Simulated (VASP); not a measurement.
# HfW2 (C2/m) in VASP: single point with PBEsol

Aim: the single point of HfW2 with PBEsol.

Program: VASP 6.6.1. These are calculated values, not measurements. Logs are shortened: lines on timing, memory, paths and dates and some standing lists are left out, and cuts for length are marked.

### Step 1. The cell of the first run

The typed cell holds 6 atoms: a = 5.333 Å, b = 5.333 Å, c = 5.253 Å, α = 60.47°, β = 60.47°, γ = 60.31°.

### Step 2. Single point, PBEsol (uniaxial strain along c: -1.5 %, then relaxed in part)

File INCAR:

```
PREC = Accurate ; ENCUT = 520
EDIFF = 1E-6 ; ISMEAR = 0
SIGMA = 0.1 ; LREAL = F
LASPH = T ; NELM = 80
ALGO = Fast ; ISIF = 2
LWAVE = F ; LCHARG = F
GGA = PS ; NBANDS = 47
```

File KPOINTS:

```
Automatic mesh
0
Gamma
  8 8 8
```

File POSCAR:

```
HfW2
1.0
   -0.0362589277      3.7522900486      3.7894063265
    3.7522900486     -0.0362589277      3.7894063265
    3.7142850120      3.7142850120      0.0017134917
Hf W
2 4
Direct
    0.4998992556      0.4998992556      0.5001253214
    0.7501007444      0.7501007444      0.7498746786
    0.1250000000      0.1250000000      0.1250000000
    0.6250000000      0.1250000000      0.1250000000
    0.1250000000      0.1250000000      0.6250000000
    0.1250000000      0.6250000000      0.1250000000
```

Potentials or basis: VASP PAW PBE potentials, release 64 (Hf_pv, W_sv).

Run with:

```bash
$ cat potpaw_PBE.64/Hf_pv/POTCAR potpaw_PBE.64/W_sv/POTCAR > POTCAR
$ mpirun -np 1 vasp_std > vasp.out
```

OUTCAR:

```text
PREC = Accurate
   ENCUT = 520
   EDIFF = 1E-6
   ISMEAR = 0
   LREAL = F
   LASPH = T
   NELM = 80
   ISIF = 2
   GGA = PS

 ion  position               nearest neighbor table
   1  0.500  0.500  0.500-   4 3.10   6 3.10   4 3.10   6 3.10   3 3.13   3 3.13   3 3.13   5 3.13
                             5 3.13   5 3.13   4 3.14   6 3.14   2 3.24   2 3.24   2 3.28   2 3.28
   2  0.750  0.750  0.750-   4 3.10   6 3.10   4 3.10   6 3.10   3 3.13   3 3.13   3 3.13   5 3.13
                             5 3.13   5 3.13   4 3.14   6 3.14   1 3.24   1 3.24   1 3.28   1 3.28
   3  0.125  0.125  0.125-   5 2.63   5 2.63   6 2.67   4 2.67   6 2.67   4 2.67   1 3.13   2 3.13
                             1 3.13   2 3.13   1 3.13   2 3.13
   4  0.625  0.125  0.125-   5 2.67   5 2.67   3 2.67   3 2.67   6 2.68   6 2.68   1 3.10   2 3.10
                             2 3.10   1 3.10   2 3.14   1 3.14
   5  0.125  0.125  0.625-   3 2.63   3 2.63   4 2.67   6 2.67   6 2.67   4 2.67   1 3.13   2 3.13
                             1 3.13   2 3.13   1 3.13   2 3.13
   6  0.125  0.625  0.125-   5 2.67   5 2.67   3 2.67   3 2.67   4 2.68   4 2.68   1 3.10   2 3.10
                             2 3.10   1 3.10   1 3.14   2 3.14

  LATTYP: Found a base centered monoclinic cell.
 ALAT       =     9.2169603589
 B/A-ratio  =     0.5812998142
 C/A-ratio  =     0.5699050786
 COS(beta)  =    -0.5693689946

  Lattice vectors:

 A1 = (  -3.7505439397,   0.0380050366,   3.7876928348)
 A2 = (   0.0380050366,  -3.7505439397,   3.7876928348)
 A3 = (   3.7142850120,   3.7142850120,   0.0017134917)

Analysis of symmetry for initial positions (statically):
=====================================================================
 Subroutine PRICEL returns:
 Original cell was already a primitive cell.

 Routine SETGRP: Setting up the symmetry group for a
 base centered monoclinic supercell.

 Subroutine GETGRP returns: Found  4 space group operations
 (whereof  2 operations were pure point group operations)
 out of a pool of  4 trial point group operations.

The static configuration has the point symmetry C_1h.
 The point group associated with its full space group is C_2h.

Analysis of symmetry for dynamics (positions and initial velocities):
=====================================================================
 Subroutine PRICEL returns:
 Original cell was already a primitive cell.

 Routine SETGRP: Setting up the symmetry group for a
 base centered monoclinic supercell.

 Subroutine GETGRP returns: Found  4 space group operations
 (whereof  2 operations were pure point group operations)
 out of a pool of  4 trial point group operations.

The dynamic configuration has the point symmetry C_1h.
 The point group associated with its full space group is C_2h.

[... 107 lines left out ...]
   LREAL  =      F    real-space projection
[... 7 lines left out ...]
   TEBEG  =    0.0;   TEEND  =   0.0 temperature during run
   PSTRESS=    0.0 pullay stress
   NELECT =      76.0000    total number of electrons
   NUPDOWN=      -1.0000    fix difference up-down
   EMIN   =  10.00;   EMAX   =-10.00  energy-range for DOS
   EFERMI =   0.00;   METHOD = LEGACY
   ISMEAR =     0;   SIGMA  =   0.10  broadening in eV -4-tet -1-fermi 0-gaus
   EFERMI_NEDOS =   21; number of points for ismear=-14 and -15
   IALGO  =     68    algorithm
   IMIX   =      4    mixing-type and parameters
     AMIX     =   0.40;   BMIX     =  1.00
     AMIX_MAG =   1.60;   BMIX_MAG =  1.00
  volume/ion in A,a.u.               =      17.77       119.92
  Fermi-wavevector in a.u.,A,eV,Ry     =   1.462387  2.763511 29.097093  2.138576
  Thomas-Fermi vector in A             =   2.578606
   LORBIT       =      0    0 simple, 1 ext, 2 COOP (PROOUT), +10 PAW based schemes
   GGA     = PS    functional components
   LHFCALC =     F    Hartree Fock is set to
   AEXX    =    0.0000 exact exchange contribution
   IVDW    =     0    specifies the selected vdW correction
   LEPSILON=     F    determine dielectric tensor
   LRPA    =     F    only Hartree local field effects (RPA)
 non-spin polarized calculation
 RMM-DIIS sequential band-by-band and
 Gauss-broadening in eV      SIGMA  =   0.10
  energy-cutoff  :      520.00
  volume of cell :      106.62
 maximum number of plane-waves:      2889
   NGX = 19   NGY = 19   NGZ = 19

 number of electron      75.9999996 magnetization

 Free energy of the ion-electron system (eV)
  ---------------------------------------------------
  ext. energy  EPLUGINS =         0.00000000
  ---------------------------------------------------
  free energy    TOTEN  =       -77.17137568 eV

  energy without entropy =      -77.15651555  energy(sigma->0) =      -77.16394561

 E-fermi :   8.1439     XC(G=0): -12.8615

 val. band max:        8.1433548876   @ k =   0.3750   0.2500   0.3750
 cond. band min:       8.1443665913   @ k =   0.1250   0.0000   0.3750
 fundamental gap:      0.0010117037
 Fermi energy:         8.1438844473

 k-point     1 :       0.0000    0.0000    0.0000
  band No.  band energies     occupation
      1     -65.3089      2.00000
      2     -65.1495      2.00000
      3     -65.1410      2.00000
      4     -65.1210      2.00000
      5     -30.7190      2.00000
      6     -29.9364      2.00000
[... 1189 lines left out ...]
     46      11.1334      0.00000
     47      12.0330      0.00000

 [... further k-points ...]

------------------------ aborting loop because EDIFF is reached ----------------------------------------

  FORCE on cell =-STRESS in cart. coord.  units (eV):
  Direction    XX          YY          ZZ          XY          YZ          ZX
  --------------------------------------------------------------------------------------
  -------------------------------------------------------------------------------------
  Total        1.3460001      1.3460001      0.2198322      1.4528435     -0.0322886     -0.0322886
  in kB       20.2257487     20.2257487      3.3033217     21.8312380     -0.4851870     -0.4851868
  external PRESSURE =      14.5849397 kB  Pullay stress =       0.0000000 kB

 VOLUME and BASIS-vectors are now :
 -----------------------------------------------------------------------------
  energy-cutoff  :      520.00
  volume of cell :      106.62
      direct lattice vectors                 reciprocal lattice vectors
    -0.036258928  3.752290049  3.789406326    -0.132007091  0.131946207  0.131976642
     3.752290049 -0.036258928  3.789406326     0.131946207 -0.132007091  0.131976642
     3.714285012  3.714285012  0.001713492     0.134645866  0.134645866 -0.132038685

 POSITION                                       TOTAL-FORCE (eV/Angst)
 -----------------------------------------------------------------------------------
      3.71525      3.71525      3.78950        -0.001142     -0.001142     -0.000680
      5.57265      5.57265      5.68616         0.001142      0.001142      0.000680
      0.92879      0.92879      0.94757        -0.000000     -0.000000     -0.000000
      0.91066      2.80493      2.84227        -0.000000      0.000000     -0.000000
      2.78593      2.78593      0.94842         0.000000      0.000000     -0.000000
      2.80493      0.91066      2.84227        -0.000000     -0.000000     -0.000000
 -----------------------------------------------------------------------------------
    total drift:                                0.000000      0.000000      0.000000

  FREE ENERGIE OF THE ION-ELECTRON SYSTEM (eV)
  ---------------------------------------------------
  free  energy   TOTEN  =       -77.1713756777 eV

  energy  without entropy=      -77.1565155501  energy(sigma->0) =      -77.16394561
```

OSZICAR:

```text
N       E                     dE             d eps       ncg     rms          rms(c)
DAV:   1     0.874687198736E+03    0.87469E+03   -0.44215E+04 14164   0.180E+03
DAV:   2    -0.229764832495E+02   -0.89766E+03   -0.87540E+03 14492   0.556E+02
DAV:   3    -0.788969664924E+02   -0.55920E+02   -0.53122E+02 16965   0.125E+02
DAV:   4    -0.806038259325E+02   -0.17069E+01   -0.16771E+01 16850   0.197E+01
DAV:   5    -0.806403243129E+02   -0.36498E-01   -0.36433E-01 17128   0.286E+00    0.890E+01
RMM:   6    -0.779929051005E+02    0.26474E+01   -0.27663E+00 14315   0.899E+00    0.512E+01
RMM:   7    -0.771825390682E+02    0.81037E+00   -0.42646E+00 16720   0.103E+01    0.996E+00
RMM:   8    -0.771781061456E+02    0.44329E-02   -0.39658E-01 17182   0.299E+00    0.224E+00
RMM:   9    -0.771716587200E+02    0.64474E-02   -0.96090E-02 19530   0.131E+00    0.108E+00
RMM:  10    -0.771717464829E+02   -0.87763E-04   -0.18047E-02 21220   0.587E-01    0.465E-01
RMM:  11    -0.771713617186E+02    0.38476E-03   -0.39298E-03 18901   0.290E-01    0.302E-01
RMM:  12    -0.771713675240E+02   -0.58054E-05   -0.88776E-04 20448   0.143E-01    0.697E-02
RMM:  13    -0.771713980967E+02   -0.30573E-04   -0.32174E-04 19880   0.737E-02    0.940E-02
RMM:  14    -0.771713755255E+02    0.22571E-04   -0.58498E-05 17596   0.367E-02    0.310E-02
RMM:  15    -0.771713756059E+02   -0.80301E-07   -0.43885E-05 17986   0.245E-02    0.211E-02
RMM:  16    -0.771713756777E+02   -0.71865E-07   -0.75503E-06 15820   0.105E-02
   1 F= -.77171376E+02 E0= -.77163946E+02  d E =-.148601E-01
```

Wall time 12 min (1 thread of Intel Xeon Platinum 8488C (Sapphire Rapids), shared host); peak memory 0.66 GiB.

Results:

* Free energy: -77.1714 eV
* Pressure: 1.5 GPa
* Band gap on the k mesh: zero (bands 38 and 39 overlap by 1.67 eV)

Caveat: the cell differs from its parent crystal (uniaxial strain along c: -1.5 %, then relaxed in part); the PAW data sets were made with another functional, which shifts forces and pressure a little; spin-orbit coupling is left out, which moves the levels of the heavy elements.
